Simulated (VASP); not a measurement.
**VASP 6.6.1 run: HCl**

INCAR

```
IBRION = -1
LASPH = .TRUE.
LCHARG = .FALSE.
PREC = Accurate
ISMEAR = 2
ISIF = 2
EDIFF = 1E-7
SIGMA = 0.4
GGA = PE
NELM = 81
LREAL = .FALSE.
ENCUT = 520
LWAVE = .FALSE.
NBANDS = 11
NSW = 0
```

KPOINTS

```
KPOINTS created by Atomic Simulation Environment
0
Gamma
10 10 10
0 0 0
```

POSCAR

```
H  Cl
 1.0000000000000000
    -1.9180211651076016    1.9191982273273851    2.5718405445334764
     1.9180211651076016   -1.9191982273273851    2.5718405445334764
     1.9180211651076016    1.9191982273273851   -2.5718405445334764
 H   Cl
   1   1
Cartesian
  0.0000000000000000  0.0000000000000001  3.6462599278314265
  0.0000000000000001  0.0000000000000000  4.9334001287322513
```

The recommended PBE PAW datasets give the neutral cell 8 valence electrons.

Command

```
mpirun -np 1 vasp_std
```

OSZICAR

```
N       E                     dE             d eps       ncg     rms          rms(c)
DAV:   1     0.234134228075E+02    0.23413E+02   -0.33135E+03  3778   0.578E+02
DAV:   2    -0.485303843430E+01   -0.28266E+02   -0.27174E+02  4688   0.111E+02
DAV:   3    -0.626225114892E+01   -0.14092E+01   -0.14120E+01  4631   0.244E+01
DAV:   4    -0.627094421871E+01   -0.86931E-02   -0.86918E-02  4502   0.233E+00
DAV:   5    -0.627103345876E+01   -0.89240E-04   -0.89239E-04  4828   0.236E-01    0.781E+00
DAV:   6    -0.616067345204E+01    0.11036E+00   -0.18529E-01  4271   0.204E+00    0.460E+00
DAV:   7    -0.614471995759E+01    0.15953E-01   -0.12315E-01  4434   0.178E+00    0.108E+00
DAV:   8    -0.614507722620E+01   -0.35727E-03   -0.99686E-03  4148   0.588E-01    0.173E-01
DAV:   9    -0.614517461833E+01   -0.97392E-04   -0.43153E-04  4566   0.141E-01    0.522E-02
DAV:  10    -0.614522312497E+01   -0.48507E-04   -0.59654E-05  4257   0.473E-02    0.116E-02
DAV:  11    -0.614523154465E+01   -0.84197E-05   -0.98706E-06  4520   0.205E-02    0.186E-02
DAV:  12    -0.614523154282E+01    0.18254E-08   -0.17968E-07  4385   0.281E-03
   1 F= -.61452315E+01 E0= -.61485712E+01  d E =0.133588E-01
```

From OUTCAR

```
k-points           NKPTS =    171   k-points in BZ     NKDIM =    171   number of bands    NBANDS=     11

   NELECT =       8.0000    total number of electrons

   dimension x,y,z NGX =    28 NGY =   28 NGZ =   28
   dimension x,y,z NGXF=    56 NGYF=   56 NGZF=   56

  energy-cutoff  :      520.00
  volume of cell :       37.87
      direct lattice vectors                 reciprocal lattice vectors
    -1.918021165  1.919198227  2.571840545     0.000000000  0.260525459  0.194413297
     1.918021165 -1.919198227  2.571840545     0.260685340  0.000000000  0.194413297
     1.918021165  1.919198227 -2.571840545     0.260685340  0.260525459  0.000000000

 k-points in reciprocal lattice and weights: KPOINTS created by Atomic Simulation Env
   0.00000000  0.00000000  0.00000000       0.001
   0.10000000 -0.00000000  0.00000000       0.004
   0.20000000 -0.00000000  0.00000000       0.004
   0.30000000  0.00000000  0.00000000       0.004
   0.40000000 -0.00000000  0.00000000       0.004
   0.50000000 -0.00000000  0.00000000       0.002
   0.00000000  0.10000000  0.00000000       0.004
   0.10000000  0.10000000  0.00000000       0.008
   ...

 E-fermi :  -1.9570

 k-point     1 :       0.0000    0.0000    0.0000
  band No.  band energies     occupation
      1     -16.3095      2.00000
      2      -5.6734      2.00000
      3      -1.9700      1.06869
      4      -1.9685      1.06105
      5       3.3278      0.00000
      6       8.6217      0.00000
      7       9.9934      0.00000
      8      10.0011      0.00000
      9      11.5203      0.00000
     10      13.2163      0.00000
     11      15.3718      0.00000

 k-point     2 :       0.1000   -0.0000    0.0000
  band No.  band energies     occupation
      1     -16.2742      2.00000
      2      -5.7588      2.00000
      3      -2.1387      1.82289
      4      -2.0008      1.22982
      5       3.6266      0.00000
      6       8.4816      0.00000
      7       9.8339      0.00000
      8      10.1189      0.00000
      9      11.4549      0.00000
     10      12.9558      0.00000
     11      15.8969      0.00000

 k-point     3 :       0.2000   -0.0000    0.0000
  band No.  band energies     occupation
      1     -16.1795      2.00000
      2      -5.9937      2.00000
      3      -2.4946      2.04810
      4      -2.0832      1.61861
      5       4.3079      0.00000
      6       8.1191      0.00000
      7       9.4561      0.00000
      8      10.2743      0.00000
      9      11.7514      0.00000
     10      12.7823      0.00000
     11      15.0335      0.00000

 k-point     4 :       0.3000    0.0000    0.0000
  band No.  band energies     occupation
      1     -16.0572      2.00000
      2      -6.3034      2.00000
      3      -2.8199      1.99103
      4      -2.1807      1.93898
      5       4.9625      0.00000
      6       7.6644      0.00000
      7       9.3204      0.00000
      8      10.1382      0.00000
      9      12.4903      0.00000
     10      13.3918      0.00000
     11      14.4004      0.00000

 k-point     5 :       0.4000   -0.0000    0.0000
  band No.  band energies     occupation
      1     -15.9535      2.00000
      2      -6.5665      2.00000
      3      -3.0221      1.99759
      4      -2.2566      2.06491
      5       5.3284      0.00000
      6       7.2972      0.00000
      7       9.4994      0.00000
      8       9.8951      0.00000
      9      13.3579      0.00000
     10      14.4111      0.00000
     11      14.5830      0.00000

 ...

  Total        0.2917370      0.2905981      0.4403199      0.0000000      0.0000000      0.0000000
  in kB       12.3431168     12.2949292     18.6295201      0.0000000      0.0000000      0.0000000
  external PRESSURE =      14.4225220 kB  Pullay stress =       0.0000000 kB

 POSITION                                       TOTAL-FORCE (eV/Angst)
 -----------------------------------------------------------------------------------
      0.00000      0.00000      3.64626         0.000000     -0.000000     -0.101063
      0.00000      0.00000      4.93340        -0.000000      0.000000      0.101063
 -----------------------------------------------------------------------------------
    total drift:                               -0.000002     -0.000002      0.000099

  FREE ENERGIE OF THE ION-ELECTRON SYSTEM (eV)
  ---------------------------------------------------
  free  energy   TOTEN  =        -6.1452315428 eV

  energy  without entropy=       -6.1585903505  energy(sigma->0) =       -6.14857124
```

It converged. Results: gap between bands v and c on the k mesh 5.30 eV; least direct gap on the k mesh 5.30 eV; pressure 1.4 GPa; largest force 0.10 eV/Å. Band v is the last that the valence electrons fill when counted band by band, and c is the next.

One setting is odd (smearing far too wide), but here it hardly changes the result.

On sound settings PBE gives a gap of 5.29 eV on its mesh and a pressure of 1.5 GPa for the intended cell. This run's energy (σ→0) differs from it by 0 meV an atom.

The run took about 50 s on one core of a shared host (Intel Xeon Platinum 8488C) and held 0.2 GiB at most.
